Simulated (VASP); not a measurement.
# Re8B15 (a cell with a defect) in VASP: a series of runs

One crystal, Re8B15 (a cell with a defect), is run at these levels: PBE; tasks: single point.

Program: VASP 6.6.1. These are calculated values, not measurements. Logs are shortened: lines on timing, memory, paths and dates and some standing lists are left out, and cuts for length are marked.

**1. The crystal as given**

The cell holds a defect, 23 atoms: a = 5.779 Å, b = 5.779 Å, c = 7.450 Å, α = 90.00°, β = 90.00°, γ = 60.00°.

**2. Single point, PBE**

Contents of INCAR:

```
PREC = Accurate
ENCUT = 520
EDIFF = 1E-6
ISMEAR = -1
SIGMA = 0.1
LREAL = Auto
LASPH = True
NELM = 80
ALGO = Fast
ISIF = 2
LWAVE = False
LCHARG = False
GGA = PE
NBANDS = 68
```

Contents of KPOINTS:

```
regular mesh
0
Gamma
  3 3 2
```

Contents of POSCAR:

```
Re8B15
1.0
    2.8893180000      5.0044400000      0.0000000000
   -2.8893180000      5.0044400000      0.0000000000
    0.0000000000      0.0000000000      7.4504570000
Re B
8 15
Direct
    0.1650109927      0.1659696964      0.2501339180
    0.3337976977      0.3347588241      0.7460532958
    0.1650435665      0.6723508273      0.2501175431
    0.3308800180      0.8362138027      0.7516602002
    0.6713902075      0.1660065841      0.2501104295
    0.8353113234      0.3318080746      0.7516418120
    0.6671244352      0.6681350543      0.2531837980
    0.8353218943      0.8362203762      0.7516587238
    0.1658671085      0.1667970857      0.5476548620
    0.3338260193      0.3347334999      0.0512037047
    0.1677983562      0.1687356016      0.9543320631
    0.1658827055      0.6706322692      0.5476772767
    0.3335645286      0.8348772951      0.0477860620
    0.1678168530      0.6667418588      0.9543528672
    0.3344190905      0.8344585462      0.4553313978
    0.6697326228      0.1668011352      0.5476629152
    0.8339659237      0.3344836930      0.0477741164
    0.6658229560      0.1687693260      0.9543233388
    0.8334918672      0.3353635892      0.4553230762
    0.6671499507      0.6681197298      0.5487502310
    0.8339483256      0.8348779567      0.0477903570
    0.6671482512      0.6680792668      0.9551768435
    0.8334932677      0.8345073478      0.4553218682
```

Potentials or basis: VASP PAW PBE potentials, release 64 (Re, B).

Run with:

```bash
$ cat potpaw_PBE.64/Re/POTCAR potpaw_PBE.64/B/POTCAR > POTCAR
$ mpirun -np 1 vasp_std > vasp.out
```

OUTCAR:

```text
PREC = Accurate
   ENCUT = 520
   EDIFF = 1E-6
   ISMEAR = -1
   LREAL = Auto
   LASPH = True
   NELM = 80
   ISIF = 2
   GGA = PE

 ion  position               nearest neighbor table
   1  0.165  0.166  0.250-  11 2.20   9 2.22  17 2.24  13 2.24  10 2.25  19 2.26  15 2.26   5 2.85
                             3 2.85   7 2.89   7 2.89   3 2.93   5 2.93
   2  0.334  0.335  0.746-  12 2.24   9 2.24  16 2.24  14 2.27  18 2.27  10 2.27  11 2.27   6 2.89
                             8 2.89   4 2.89   4 2.89   8 2.89   6 2.89
   3  0.165  0.672  0.250-  14 2.20  12 2.22  13 2.24  21 2.24  10 2.25  15 2.26  23 2.26   1 2.85
                             5 2.85   7 2.89   7 2.89   5 2.93   1 2.93
   4  0.331  0.836  0.752-  13 2.21  15 2.21  12 2.25   9 2.25  11 2.25  14 2.25  20 2.26  22 2.27
                             8 2.86   6 2.86   2 2.89   2 2.89   6 2.91   8 2.92
   5  0.671  0.166  0.250-  18 2.20  16 2.22  17 2.24  21 2.24  10 2.25  19 2.26  23 2.26   1 2.85
                             3 2.85   7 2.89   7 2.89   3 2.93   1 2.93
   6  0.835  0.332  0.752-  17 2.21  19 2.21   9 2.25  16 2.25  11 2.25  18 2.25  20 2.26  22 2.27
                             4 2.86   8 2.86   2 2.89   2 2.89   8 2.91   4 2.91
   7  0.667  0.668  0.253-  20 2.20  22 2.22  15 2.25  23 2.25  19 2.25  13 2.26  21 2.26  17 2.26
                             3 2.89   1 2.89   5 2.89   5 2.89   1 2.89   3 2.89
   8  0.835  0.836  0.752-  21 2.21  23 2.21  12 2.25  16 2.25  14 2.25  18 2.25  20 2.26  22 2.27
                             4 2.86   6 2.86   2 2.89   2 2.89   6 2.91   4 2.92
   9  0.166  0.167  0.548-  15 1.80  19 1.80   1 2.22   2 2.24   6 2.25   4 2.25
  10  0.334  0.335  0.051-  14 1.81  18 1.81  11 1.81   5 2.25   1 2.25   3 2.25   2 2.27
  11  0.168  0.169  0.954-  17 1.81  13 1.81  10 1.81   1 2.20   6 2.25   4 2.25   2 2.27
  12  0.166  0.671  0.548-  15 1.80  23 1.80   3 2.22   2 2.24   8 2.25   4 2.25
  13  0.334  0.835  0.048-  22 1.81  11 1.81  14 1.81   4 2.21   3 2.24   1 2.24   7 2.26
  14  0.168  0.667  0.954-  21 1.81  13 1.81  10 1.81   3 2.20   8 2.25   4 2.25   2 2.27
  15  0.334  0.834  0.455-   9 1.80  12 1.80  20 1.80   4 2.21   7 2.25   3 2.26   1 2.26
  16  0.670  0.167  0.548-  23 1.80  19 1.80   5 2.22   2 2.24   6 2.25   8 2.25
  17  0.834  0.334  0.048-  22 1.81  11 1.81  18 1.81   6 2.21   5 2.24   1 2.24   7 2.26
  18  0.666  0.169  0.954-  17 1.81  21 1.81  10 1.81   5 2.20   8 2.25   6 2.25   2 2.27
  19  0.833  0.335  0.455-  16 1.80   9 1.80  20 1.80   6 2.21   7 2.25   5 2.26   1 2.26
  20  0.667  0.668  0.549-  15 1.80  23 1.80  19 1.80   7 2.20   4 2.26   8 2.26   6 2.26
  21  0.834  0.835  0.048-  22 1.81  14 1.81  18 1.81   8 2.21   3 2.24   5 2.24   7 2.26
  22  0.667  0.668  0.955-  13 1.81  17 1.81  21 1.81   7 2.22   4 2.27   6 2.27   8 2.27
  23  0.833  0.835  0.455-  16 1.80  12 1.80  20 1.80   8 2.21   7 2.25   5 2.26   3 2.26

  LATTYP: Found a hexagonal cell.
 ALAT       =     5.7786311717
 C/A-ratio  =     1.2893117381

  Lattice vectors:

 A1 = (   2.8893180000,  -5.0044400000,   0.0000000000)
 A2 = (   2.8893180000,   5.0044400000,   0.0000000000)
[... 171 lines left out ...]
   EFERMI_NEDOS =   21; number of points for ismear=-14 and -15
   IALGO  =     68    algorithm
   IMIX   =      4    mixing-type and parameters
     AMIX     =   0.40;   BMIX     =  1.00
     AMIX_MAG =   1.60;   BMIX_MAG =  1.00
  volume/ion in A,a.u.               =       9.37        63.22
  Fermi-wavevector in a.u.,A,eV,Ry     =   1.271727  2.403216 22.004576  1.617291
  Thomas-Fermi vector in A             =   2.404645
   LORBIT       =      0    0 simple, 1 ext, 2 COOP (PROOUT), +10 PAW based schemes
   GGA     = PE    functional components
   LHFCALC =     F    Hartree Fock is set to
   AEXX    =    0.0000 exact exchange contribution
   IVDW    =     0    specifies the selected vdW correction
   LEPSILON=     F    determine dielectric tensor
   LRPA    =     F    only Hartree local field effects (RPA)
 non-spin polarized calculation
 RMM-DIIS sequential band-by-band and
  energy-cutoff  :      520.00
  volume of cell :      215.46
 maximum number of plane-waves:      5871
 NGX is ok and might be reduce to    48
   NGX = 21   NGY = 21   NGZ = 27

 number of electron     100.9999999 magnetization

 Free energy of the ion-electron system (eV)
  ---------------------------------------------------
  ext. energy  EPLUGINS =         0.00000000
  ---------------------------------------------------
  free energy    TOTEN  =      -207.28160831 eV

  energy without entropy =     -207.13516070  energy(sigma->0) =     -207.20838451

 E-fermi :   7.7360     XC(G=0): -13.0433

 val. band max:        7.7274776882   @ k =   0.0000   0.0000   0.0000
 cond. band min:       7.8722600476   @ k =   0.0000   0.3333   0.0000
 fundamental gap:      0.1447823594
 Fermi energy:         7.7359708760

 k-point     1 :       0.0000    0.0000    0.0000
  band No.  band energies     occupation
      1      -6.2509      2.00000
      2      -4.0059      2.00000
      3      -2.4252      2.00000
      4      -2.4250      2.00000
      5      -2.1425      2.00000
      6      -2.0639      2.00000
[... 639 lines left out ...]
     61      10.7410      0.00000
     62      10.7609      0.00000
 [bands above 62 left out]

------------------------ aborting loop because EDIFF is reached ----------------------------------------

  FORCE on cell =-STRESS in cart. coord.  units (eV):
  Direction    XX          YY          ZZ          XY          YZ          ZX
  --------------------------------------------------------------------------------------
  -------------------------------------------------------------------------------------
  Total        4.4733099      4.4863587     11.2052290     -0.0018141     -0.0013116     -0.0013003
  in kB       33.2641043     33.3611363     83.3235145     -0.0134898     -0.0097531     -0.0096692
  external PRESSURE =      49.9829184 kB  Pullay stress =       0.0000000 kB

 VOLUME and BASIS-vectors are now :
 -----------------------------------------------------------------------------
  energy-cutoff  :      520.00
  volume of cell :      215.46
      direct lattice vectors                 reciprocal lattice vectors
     2.889318000  5.004440000  0.000000000     0.173051218  0.099911279  0.000000000
    -2.889318000  5.004440000  0.000000000    -0.173051218  0.099911279  0.000000000
     0.000000000  0.000000000  7.450457000     0.000000000  0.000000000  0.134219955

 POSITION                                       TOTAL-FORCE (eV/Angst)
 -----------------------------------------------------------------------------------
     -0.00277      1.65637      1.86361        -0.000013      0.025247      0.015999
     -0.00278      3.34575      5.55844         0.003346      0.002837     -0.033875
     -1.46577      4.19069      1.86349         0.019835     -0.016640      0.021529
     -1.46007      5.84065      5.60021         0.002900      0.004118      0.000797
      1.46021      4.19070      1.86344        -0.019150     -0.017017      0.018692
      1.45478      5.84078      5.60007        -0.005685     -0.000564      0.001559
[... 15 lines left out ...]
     -0.00269      6.68207      7.11650         0.000798      0.000923      0.018531
     -0.00293      8.34741      3.39236         0.004050     -0.000196      0.012463
 -----------------------------------------------------------------------------------
    total drift:                                0.001750     -0.015632     -0.023387

  FREE ENERGIE OF THE ION-ELECTRON SYSTEM (eV)
  ---------------------------------------------------
  free  energy   TOTEN  =      -207.2816083142 eV

  energy  without entropy=     -207.1351606958  energy(sigma->0) =     -207.20838451
```

OSZICAR:

```text
N       E                     dE             d eps       ncg     rms          rms(c)
DAV:   1     0.146435740993E+04    0.14644E+04   -0.34797E+04  2140   0.171E+03
DAV:   2     0.361150937301E+02   -0.14282E+04   -0.13196E+04  2464   0.132E+03
DAV:   3    -0.191958840180E+03   -0.22807E+03   -0.20553E+03  2680   0.634E+02
[... 16 lines left out ...]
RMM:  20    -0.207281600155E+03   -0.90942E-05   -0.90289E-05  1603   0.316E-02    0.129E-02
RMM:  21    -0.207281604209E+03   -0.40542E-05   -0.42835E-05  1467   0.382E-02    0.152E-02
RMM:  22    -0.207281606598E+03   -0.23889E-05   -0.20516E-05  1476   0.414E-02    0.142E-02
RMM:  23    -0.207281607607E+03   -0.10086E-05   -0.10948E-05  1454   0.406E-02    0.164E-02
RMM:  24    -0.207281608314E+03   -0.70721E-06   -0.60826E-06  1451   0.434E-02
   1 F= -.20728161E+03 E0= -.20720838E+03  d E =-.146448E+00
```

stdout:

```text
POSCAR found type information on POSCAR ReB
 POSCAR found :  2 types and      23 ions
 scaLAPACK will be used
 LDA part: xc-table for (Slater+PW92), standard interpolation
 POSCAR, INCAR and KPOINTS ok, starting setup
 FFT: planning ... GRIDC
 FFT: planning ... GRID_SOFT
 FFT: planning ... GRID
 WAVECAR not read
 entering main loop
```

It took 14 min on 1 thread of AMD EPYC 7R13 (Zen 3), shared host; peak memory 0.35 GiB.

What came out:

```yaml
Free_energy: -207.2816 eV
Pressure: 5.0 GPa
Largest_force: 0.034 eV/Å
Band_gap_on_the_k_mesh: none (metal or under the smearing width)
```

Forces on the atoms (eV/Å):
```
Re   0.000  0.025  0.016
Re   0.003  0.003 -0.034
Re   0.020 -0.017  0.022
Re   0.003  0.004  0.001
Re  -0.019 -0.017  0.019
Re  -0.006 -0.001  0.002
Re   0.006  0.000  0.001
Re  -0.005 -0.005  0.002
B   -0.001  0.011 -0.024
B   -0.002  0.002 -0.016
B    0.001  0.010  0.021
B    0.008 -0.004 -0.025
B   -0.002  0.001 -0.014
B    0.007 -0.005  0.018
B   -0.001 -0.003  0.013
B   -0.011 -0.005 -0.021
B   -0.002  0.002 -0.013
B   -0.005 -0.006  0.021
B    0.001  0.001  0.012
B    0.001  0.001 -0.014
B   -0.001  0.003 -0.015
B    0.001  0.001  0.019
B    0.004  0.000  0.012
```

Caveat: the k mesh is coarse (spacing up to 0.42 Å⁻¹), so the values aren't converged. Spin-orbit coupling is left out, which matters for the levels of Re.

**3. Single point, PBE**

Contents of INCAR:

```
PREC = Accurate
ENCUT = 520
EDIFF = 1E-6
ISMEAR = -1
SIGMA = 0.1
LREAL = Auto
LASPH = T
NELM = 100
ALGO = Fast
ISIF = 2
LWAVE = F
LCHARG = T
GGA = PE
LELF = T
LVHAR = T
NBANDS = 68
```

KPOINTS is that of step 2.

Contents of POSCAR:

```
Re8B15
1.0
    2.8893180000      5.0044400000      0.0000000000
   -2.8893180000      5.0044400000      0.0000000000
    0.0000000000      0.0000000000      7.4504570000
Re B
8 15
Direct
    0.1681039327      0.1653437658      0.2508636719
    0.3258863933      0.3387136418      0.7502621651
    0.1681079694      0.6698575172      0.2508636719
    0.3307773990      0.8362634687      0.7522737196
    0.6736506855      0.1648323415      0.2469643137
    0.8314853131      0.3337453620      0.7504900706
    0.6702528804      0.6665298565      0.2515922178
    0.8314883584      0.8380812637      0.7504898022
    0.1639403865      0.1660931437      0.5494726028
    0.3353688938      0.3339713321      0.0517271625
    0.1673089351      0.1681679614      0.9556914428
    0.1639430005      0.6732711534      0.5494728713
    0.3349828648      0.8341643325      0.0489543125
    0.1673112203      0.6678303740      0.9556929192
    0.3357615666      0.8337752847      0.4562908020
    0.5854719351      0.2089204444      0.5245240661
    0.8361172204      0.3332767577      0.0465392928
    0.6669170268      0.1681989902      0.9509970999
    0.8319070308      0.3342716026      0.4544727927
    0.6671533056      0.6680812062      0.5474689673
    0.8361187560      0.8339168523      0.0465415746
    0.6700518511      0.6666309746      0.9541463027
    0.8319047035      0.8371363880      0.4544725243
```

Potentials or basis: VASP PAW PBE potentials, release 64 (Re, B).

Run with:

```bash
$ cat potpaw_PBE.64/Re/POTCAR potpaw_PBE.64/B/POTCAR > POTCAR
$ mpirun -np 1 vasp_std > vasp.out
```

OUTCAR:

```text
PREC = Accurate
   ENCUT = 520
   EDIFF = 1E-6
   ISMEAR = -1
   LREAL = Auto
   LASPH = T
   NELM = 100
   ISIF = 2
   GGA = PE

 ion  position               nearest neighbor table
   1  0.168  0.165  0.251-  11 2.20   9 2.22  13 2.24  10 2.24  17 2.25  15 2.26  19 2.27   5 2.86
                             3 2.86   7 2.89   7 2.89   3 2.92   5 2.92
   2  0.326  0.339  0.750-  16 2.13  12 2.25   9 2.25  10 2.25  14 2.25  11 2.25  18 2.27   8 2.87
                             6 2.87   4 2.89   4 2.89   6 2.91   8 2.91
   3  0.168  0.670  0.251-  14 2.20  12 2.22  13 2.24  10 2.24  21 2.25  15 2.26  23 2.27   5 2.86
                             1 2.86   7 2.89   7 2.89   1 2.92   5 2.92
[... 775 lines left out ...]
  external PRESSURE =      49.7415410 kB  Pullay stress =       0.0000000 kB

 VOLUME and BASIS-vectors are now :
 -----------------------------------------------------------------------------
  energy-cutoff  :      520.00
  volume of cell :      215.46
      direct lattice vectors                 reciprocal lattice vectors
     2.889318000  5.004440000  0.000000000     0.173051218  0.099911279  0.000000000
    -2.889318000  5.004440000  0.000000000    -0.173051218  0.099911279  0.000000000
     0.000000000  0.000000000  7.450457000     0.000000000  0.000000000  0.134219955

 POSITION                                       TOTAL-FORCE (eV/Angst)
 -----------------------------------------------------------------------------------
      0.00797      1.66872      1.86905        -0.080590     -0.062897     -0.035269
     -0.03706      3.32595      5.58980        -0.103816     -0.059938     -0.194916
     -1.44971      4.19355      1.86905        -0.094765     -0.038345     -0.035269
     -1.46051      5.84039      5.60478        -0.025383     -0.014655     -0.039783
      1.47014      4.19614      1.84000        -0.066526     -0.038409     -0.035150
      1.43813      5.83133      5.59149        -0.033249     -0.099209     -0.071394
[... 15 lines left out ...]
      0.00988      6.68935      7.10883        -0.018291     -0.010560     -0.004505
     -0.01512      8.35262      3.38603        -0.200649     -0.000080      0.031828
 -----------------------------------------------------------------------------------
    total drift:                                0.003066     -0.007155     -0.012765

  FREE ENERGIE OF THE ION-ELECTRON SYSTEM (eV)
  ---------------------------------------------------
  free  energy   TOTEN  =      -206.6827803232 eV

  energy  without entropy=     -206.5245771402  energy(sigma->0) =     -206.60367873
```

OSZICAR:

```text
N       E                     dE             d eps       ncg     rms          rms(c)
DAV:   1     0.143978875716E+04    0.14398E+04   -0.34665E+04  1712   0.170E+03
DAV:   2     0.304222062239E+02   -0.14094E+04   -0.13086E+04  1976   0.132E+03
DAV:   3    -0.191856202096E+03   -0.22228E+03   -0.20059E+03  2144   0.622E+02
[... 16 lines left out ...]
RMM:  20    -0.206682772311E+03   -0.91684E-05   -0.89991E-05  1338   0.463E-02    0.172E-02
RMM:  21    -0.206682776676E+03   -0.43657E-05   -0.44364E-05  1259   0.370E-02    0.924E-03
RMM:  22    -0.206682778710E+03   -0.20337E-05   -0.19674E-05  1207   0.427E-02    0.165E-02
RMM:  23    -0.206682779705E+03   -0.99513E-06   -0.10522E-05  1175   0.356E-02    0.120E-02
RMM:  24    -0.206682780323E+03   -0.61796E-06   -0.48226E-06  1126   0.400E-02
   1 F= -.20668278E+03 E0= -.20660368E+03  d E =-.158203E+00
```

stdout:

```text
POSCAR found type information on POSCAR ReB
 POSCAR found :  2 types and      23 ions
 scaLAPACK will be used
 LDA part: xc-table for (Slater+PW92), standard interpolation
 POSCAR, INCAR and KPOINTS ok, starting setup
 FFT: planning ... GRIDC
 FFT: planning ... GRID_SOFT
 FFT: planning ... GRID
 WAVECAR not read
 entering main loop
```

Run time: 14 min. Hardware: 1 thread of AMD EPYC 7R13 (Zen 3), shared host; peak memory 0.34 GiB.

What came out:

```
Free energy            : -206.6828 eV
Pressure               : 5.0 GPa
Largest force          : 1.900 eV/Å
Band gap on the k mesh : none (metal or under the smearing width)
```

Forces on the atoms (eV/Å):
```
Re  -0.081 -0.063 -0.035
Re  -0.104 -0.060 -0.195
Re  -0.095 -0.038 -0.035
Re  -0.025 -0.015 -0.040
Re  -0.067 -0.038 -0.035
Re  -0.033 -0.099 -0.071
Re  -0.070 -0.041  0.012
Re  -0.103  0.021 -0.071
B   -0.072 -0.085 -0.045
B   -0.041 -0.024 -0.045
B   -0.063 -0.043 -0.013
B   -0.110 -0.019 -0.045
B   -0.040 -0.023 -0.016
B   -0.068 -0.033 -0.013
B   -0.034 -0.020  0.002
B    1.522  0.879  0.723
B   -0.036  0.001 -0.055
B   -0.083 -0.048 -0.003
B   -0.100 -0.174  0.032
B   -0.063 -0.036 -0.022
B   -0.017 -0.031 -0.055
B   -0.018 -0.011 -0.005
B   -0.201  0.000  0.032
```

Stress tensor (GPa, compression positive):
```
 0.46 -1.66 -2.39
-1.66  2.37 -1.38
-2.39 -1.38 12.10
```

Caveat: the k mesh is coarse (spacing up to 0.42 Å⁻¹), so the values aren't converged. Spin-orbit coupling is left out, which matters for the levels of Re.

(Continued in part 2 of 2.)
